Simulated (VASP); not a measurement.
A run of VASP 6.6.1 is set up as follows.

INCAR

```
ALGO = Normal
EDIFF = 1E-7
ENCUT = 520
GGA = PE
ISIF = 2
ISMEAR = -1
LASPH = True
LCHARG = False
LREAL = Auto
LWAVE = False
NBANDS = 78
NELM = 80
PREC = Accurate
SIGMA = 0.1
```

Contents of KPOINTS:

```
k-points
0
Gamma
  2 2 2
```

POSCAR

```
Ba4Zn4S4O3
1.0
    8.0003640000      0.0000000000      0.0000000000
    2.0000910000     -6.4891510000      0.0000000000
    0.0000000000      0.0000000000     -6.1766100000
Ba Zn S O
4 4 4 3
Direct
    0.1966602471      0.2307972183      0.7748680911
    0.3148744715      0.7723586645      0.2317539880
    0.6830358240      0.2275775367      0.7705160274
    0.8004158857      0.7694052735      0.2280692807
    0.0361307461      0.8487053237      0.7013926733
    0.4491749243      0.1947861901      0.2597355184
    0.5482729231      0.8051003899      0.7409455996
    0.9618519945      0.1513960763      0.2997913095
    0.3381804272      0.6269612157      0.7399361462
    0.1504636016      0.3742891790      0.2669002900
    0.8472037601      0.6260342840      0.7361923450
    0.6597584431      0.3723937076      0.2626579952
   -0.0007350108      0.0004846551      0.0006417760
    0.4983873966      0.0016461321     -0.0012072966
    0.4995864560     -0.0031061074      0.4976161681
```

Potentials or basis: VASP PAW PBE potentials, release 64 (Ba_sv, Zn, S, O).

Command:

```bash
$ cat potpaw_PBE.64/Ba_sv/POTCAR potpaw_PBE.64/Zn/POTCAR potpaw_PBE.64/S/POTCAR potpaw_PBE.64/O/POTCAR > POTCAR
$ mpirun -np 1 vasp_std > vasp.out
```

(1) Estimate the band gap on the k mesh.

(2) What does it give for the pressure?

## Answers

(1) 1.36 eV, indirect (least direct gap 1.52 eV).

(2) 0.3 GPa.

Caveat: the k mesh is coarse (spacing up to 0.51 Å⁻¹), so the values aren't converged; spin-orbit coupling is left out, which moves the levels of the heavy elements.

Timing: the PBE single point behind this (15 atoms in its input) took 5.3 min of wall time on one MPI rank of Intel Xeon Platinum 8559C (Emerald Rapids). The host was shared with other jobs.
